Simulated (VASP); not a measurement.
# InRh (Pm-3m) in VASP: further runs, part 2 of 2

VASP 6.6.1.

## Step 4: Single point, r2SCAN (17.44 Å³/atom)

This run uses another cell than the first one, of 17.44 Å³/atom.

Input file POSCAR:

```
InRh
1.0
    3.2670945439      0.0000000000      0.0000000000
    0.0000000000      3.2670945439      0.0000000000
    0.0000000000      0.0000000000      3.2670945439
In Rh
1 1
Direct
    0.5000000000      0.5000000000      0.5000000000
    0.0000000000      0.0000000000      0.0000000000
```

Input file INCAR.step1:

```
  ALGO = Normal
  EDIFF = 1E-4
  ENCUT = 520
  GGA = PE
  ISMEAR = 0
  LASPH = T
  LCHARG = F
  LREAL = F
  LWAVE = T
  NBANDS = 21
  NELM = 100
  PREC = Accurate
  SIGMA = 0.1
```

Input file INCAR.step2:

```
  ALGO = Normal
  EDIFF = 1E-6
  ENCUT = 520
  ISIF = 2
  ISMEAR = 0
  ISTART = 1
  LASPH = T
  LCHARG = T
  LELF = T
  LMIXTAU = T
  LREAL = F
  LVHAR = T
  LWAVE = F
  METAGGA = R2SCAN
  NBANDS = 21
  NELM = 100
  PREC = Accurate
  SIGMA = 0.1
```

Input file KPOINTS:

```
k-points
0
Gamma
  14 14 14
```

Potentials or basis: VASP PAW PBE potentials, release 64 (In_d, Rh_pv).

On the command line:

```console
$ cat potpaw_PBE.64/In_d/POTCAR potpaw_PBE.64/Rh_pv/POTCAR > POTCAR
$ cp INCAR.step1 INCAR
$ mpirun -np 1 vasp_std > vasp.out
$ cp INCAR.step2 INCAR
$ mpirun -np 1 vasp_std > vasp.out
```

OUTCAR:

```text
EDIFF = 1E-6
   ENCUT = 520
   ISIF = 2
   ISMEAR = 0
   ISTART = 1
   LASPH = T
   LREAL = F
   METAGGA = R2SCAN
   NELM = 100
   PREC = Accurate

 ion  position               nearest neighbor table
   1  0.500  0.500  0.500-   2 2.83   2 2.83   2 2.83   2 2.83   2 2.83   2 2.83   2 2.83   2 2.83

   2  0.000  0.000  0.000-   1 2.83   1 2.83   1 2.83   1 2.83   1 2.83   1 2.83   1 2.83   1 2.83

  LATTYP: Found a simple cubic cell.
 ALAT       =     3.2670945439

  Lattice vectors:

 A1 = (   3.2670945439,   0.0000000000,   0.0000000000)
 A2 = (   0.0000000000,   3.2670945439,   0.0000000000)
 A3 = (   0.0000000000,   0.0000000000,   3.2670945439)

Analysis of symmetry for initial positions (statically):
=====================================================================
 Subroutine PRICEL returns:
 Original cell was already a primitive cell.

 Routine SETGRP: Setting up the symmetry group for a
 simple cubic supercell.

 Subroutine GETGRP returns: Found 48 space group operations
 (whereof 48 operations were pure point group operations)
 out of a pool of 48 trial point group operations.

The static configuration has the point symmetry O_h .

Analysis of symmetry for dynamics (positions and initial velocities):
=====================================================================
 Subroutine PRICEL returns:
 Original cell was already a primitive cell.

 Routine SETGRP: Setting up the symmetry group for a
 simple cubic supercell.

 Subroutine GETGRP returns: Found 48 space group operations
 (whereof 48 operations were pure point group operations)
 out of a pool of 48 trial point group operations.

The dynamic configuration has the point symmetry O_h .

 Subroutine INISYM returns: Found 48 space group operations
[... 109 lines left out ...]
   NUPDOWN=      -1.0000    fix difference up-down
   EMIN   =  10.00;   EMAX   =-10.00  energy-range for DOS
   EFERMI =   0.00;   METHOD = LEGACY
   ISMEAR =     0;   SIGMA  =   0.10  broadening in eV -4-tet -1-fermi 0-gaus
   EFERMI_NEDOS =   21; number of points for ismear=-14 and -15
   IALGO  =     38    algorithm
   IMIX   =      4    mixing-type and parameters
     AMIX     =   0.40;   BMIX     =  1.00
     AMIX_MAG =   1.60;   BMIX_MAG =  1.00
  volume/ion in A,a.u.               =      17.44       117.67
  Fermi-wavevector in a.u.,A,eV,Ry     =   1.521595  2.875398 31.500917  2.315252
  Thomas-Fermi vector in A             =   2.630289
   LORBIT       =      0    0 simple, 1 ext, 2 COOP (PROOUT), +10 PAW based schemes
   METAGGA = R2SCAN    functional components
   LHFCALC =     F    Hartree Fock is set to
   AEXX    =    0.0000 exact exchange contribution
   IVDW    =     0    specifies the selected vdW correction
   LEPSILON=     F    determine dielectric tensor
   LRPA    =     F    only Hartree local field effects (RPA)
 non-spin polarized calculation
 Gauss-broadening in eV      SIGMA  =   0.10
  energy-cutoff  :      520.00
  volume of cell :       34.87
 maximum number of plane-waves:       968
   NGX = 13   NGY = 13   NGZ = 13

 number of electron      28.0000003 magnetization

 Free energy of the ion-electron system (eV)
  ---------------------------------------------------
  ext. energy  EPLUGINS =         0.00000000
  ---------------------------------------------------
  free energy    TOTEN  =       -47.67684795 eV

  energy without entropy =      -47.67084237  energy(sigma->0) =      -47.67384516

 E-fermi :  10.4909     XC(G=0): -13.4566

 val. band max:       10.4887882768   @ k =   0.5000   0.2143   0.0000
 cond. band min:      10.4948664333   @ k =   0.4286   0.3571   0.0000
 fundamental gap:      0.0060781566
 Fermi energy:        10.4908722922

 k-point     1 :       0.0000    0.0000    0.0000
  band No.  band energies     occupation
      1     -36.9624      2.00000
      2     -36.9624      2.00000
      3     -36.9624      2.00000
      4      -4.9551      2.00000
      5      -4.9551      2.00000
      6      -4.5252      2.00000
[... 565 lines left out ...]
     20      24.3771      0.00000
     21      24.9718      0.00000

 [... further k-points ...]

------------------------ aborting loop because EDIFF is reached ----------------------------------------

  FORCE on cell =-STRESS in cart. coord.  units (eV):
  Direction    XX          YY          ZZ          XY          YZ          ZX
  --------------------------------------------------------------------------------------
  -------------------------------------------------------------------------------------
  Total       -1.7384381     -1.7384381     -1.7384381     -0.0000000     -0.0000000      0.0000000
  in kB      -79.8701862    -79.8701862    -79.8701862     -0.0000000     -0.0000000      0.0000000
  external PRESSURE =     -79.8701862 kB  Pullay stress =       0.0000000 kB

 VOLUME and BASIS-vectors are now :
 -----------------------------------------------------------------------------
  energy-cutoff  :      520.00
  volume of cell :       34.87
      direct lattice vectors                 reciprocal lattice vectors
     3.267094544  0.000000000  0.000000000     0.306082357  0.000000000  0.000000000
     0.000000000  3.267094544  0.000000000     0.000000000  0.306082357  0.000000000
     0.000000000  0.000000000  3.267094544     0.000000000  0.000000000  0.306082357

 POSITION                                       TOTAL-FORCE (eV/Angst)
 -----------------------------------------------------------------------------------
      1.63355      1.63355      1.63355         0.000000      0.000000      0.000000
      0.00000      0.00000      0.00000         0.000000      0.000000      0.000000
 -----------------------------------------------------------------------------------
    total drift:                                0.000000      0.000000     -0.000000

  FREE ENERGIE OF THE ION-ELECTRON SYSTEM (eV)
  ---------------------------------------------------
  free  energy   TOTEN  =       -47.6768479507 eV

  energy  without entropy=      -47.6708423695  energy(sigma->0) =      -47.67384516
```

OUTCAR.step1:

```text
EDIFF = 1E-4
   ENCUT = 520
   GGA = PE
   ISMEAR = 0
   LASPH = T
[... 797 lines left out ...]
 -----------------------------------------------------------------------------------
      1.63355      1.63355      1.63355         0.000000      0.000000      0.000000
      0.00000      0.00000      0.00000         0.000000      0.000000      0.000000
 -----------------------------------------------------------------------------------
    total drift:                                0.000000      0.000000     -0.000000

  FREE ENERGIE OF THE ION-ELECTRON SYSTEM (eV)
  ---------------------------------------------------
  free  energy   TOTEN  =       -10.5959473235 eV

  energy  without entropy=      -10.5889057651  energy(sigma->0) =      -10.59242654
```

OSZICAR.step1:

```text
N       E                     dE             d eps       ncg     rms          rms(c)
DAV:   1     0.259039265740E+03    0.25904E+03   -0.15586E+04  5453   0.187E+03
DAV:   2     0.205376836683E+01   -0.25699E+03   -0.24790E+03  5165   0.453E+02
DAV:   3    -0.105165076808E+02   -0.12570E+02   -0.12423E+02  5715   0.105E+02
DAV:   4    -0.108119597352E+02   -0.29545E+00   -0.29529E+00  5811   0.155E+01
DAV:   5    -0.108244327997E+02   -0.12473E-01   -0.12473E-01  7177   0.322E+00    0.685E+00
DAV:   6    -0.106419923778E+02    0.18244E+00   -0.58773E-01  5909   0.889E+00    0.283E+00
DAV:   7    -0.106090634969E+02    0.32929E-01   -0.17875E-01  6598   0.449E+00    0.170E+00
DAV:   8    -0.105969013742E+02    0.12162E-01   -0.47046E-02  5914   0.184E+00    0.407E-01
DAV:   9    -0.105959457679E+02    0.95561E-03   -0.23715E-03  6297   0.636E-01    0.466E-02
DAV:  10    -0.105959473235E+02   -0.15556E-05   -0.34990E-05  3074   0.898E-02
   1 F= -.10595947E+02 E0= -.10592427E+02  d E =-.704156E-02
```

Run time: 3 min. Hardware: 1 thread of Intel Xeon 8259CL, shared host; peak memory 0.21 GiB.

What came out:

```yaml
Free_energy: -47.6768 eV
Pressure: -8.0 GPa
Band_gap_on_the_k_mesh: zero (bands 14 and 15 overlap by 1.97 eV)
```

Caveat: the cell stands under tension; the PAW data sets were made with another functional, which shifts forces and pressure a little; spin-orbit coupling is left out, which moves the levels of the heavy elements.

## Step 5: The runs side by side

| cell | gap on the mesh (eV) | pressure (GPa) |
| --- | --- | --- |
| a = 3.172 Å, 2 atoms | none | 6.6 |
| a = 3.236 Å, 2 atoms | none | -4.0 |
| a = 3.267 Å, 2 atoms | none | -8.0 |

Alike in all rows: task single point; level r2SCAN; potentials or basis VASP PAW PBE potentials, release 64 (In_d, Rh_pv); no spin polarisation; k mesh 14 × 14 × 14; cutoff (eV) 520; smearing gaussian 0.1 eV.

Caveats: the PAW data sets were made with another functional, which shifts forces and pressure a little; spin-orbit coupling is left out, which moves the levels of the heavy elements; the cell stands under tension (at least some runs); the cell stands under pressure (at least some runs).

Absolute energies hang on the potentials; compare differences alone.
